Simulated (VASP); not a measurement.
LuPd: single point with PBEsol

LuPd:

```
Lu Pd
1.0
     3.40358    0.00000    0.00000
     0.00000    3.40358    0.00000
     0.00000    0.00000    3.40358
Lu Pd
1 1
Cartesian
  0.0000 0.0000 0.0000
  1.7018 1.7018 1.7018
```

```yaml
Program: VASP 6.6.1
Task: single point
Functional: PBEsol
Potentials_or_basis: VASP PAW PBE potentials, release 64 (Lu, Pd)
Cutoff: 520 eV
k_mesh: 10 × 10 × 10
Occupations: fermi-dirac, width 0.05 eV
Spin: no spin polarisation
```

```
Pressure               : -0.9 GPa
Band gap on the k mesh : zero (an odd number of electrons rules out a gap without spin polarisation)
```

Levels at points of the mesh, in eV from the Fermi level:
```
           k point  band 13  band 14  band 15  band 16  band 17  band 18  band 19  band 20  band 21  band 22
(0.00, 0.00, 0.00)    -4.60    -4.60    -2.90    -2.90    -2.90     1.69     1.69     5.89     5.89     5.89
(0.50, 0.00, 0.00)    -3.73    -3.67    -3.01    -3.01    -2.57    -0.88     0.37     2.27     2.27     5.24
(0.50, 0.50, 0.00)    -4.66    -3.63    -3.63    -2.10    -0.80     0.87     0.87     2.13     5.00     5.00
(0.50, 0.50, 0.50)    -3.69    -3.69    -2.07    -2.07    -1.24    -1.24    -1.24     4.42     7.11     7.11
```

Run time: 28 s on 1 thread of Intel(R) Xeon(R) 6975P-C (Granite Rapids) (shared host), peak memory 0.2 GiB.

Caveat: the PAW data sets were made with another functional, which shifts forces and pressure a little; spin-orbit coupling is left out, which moves the levels of the heavy elements.
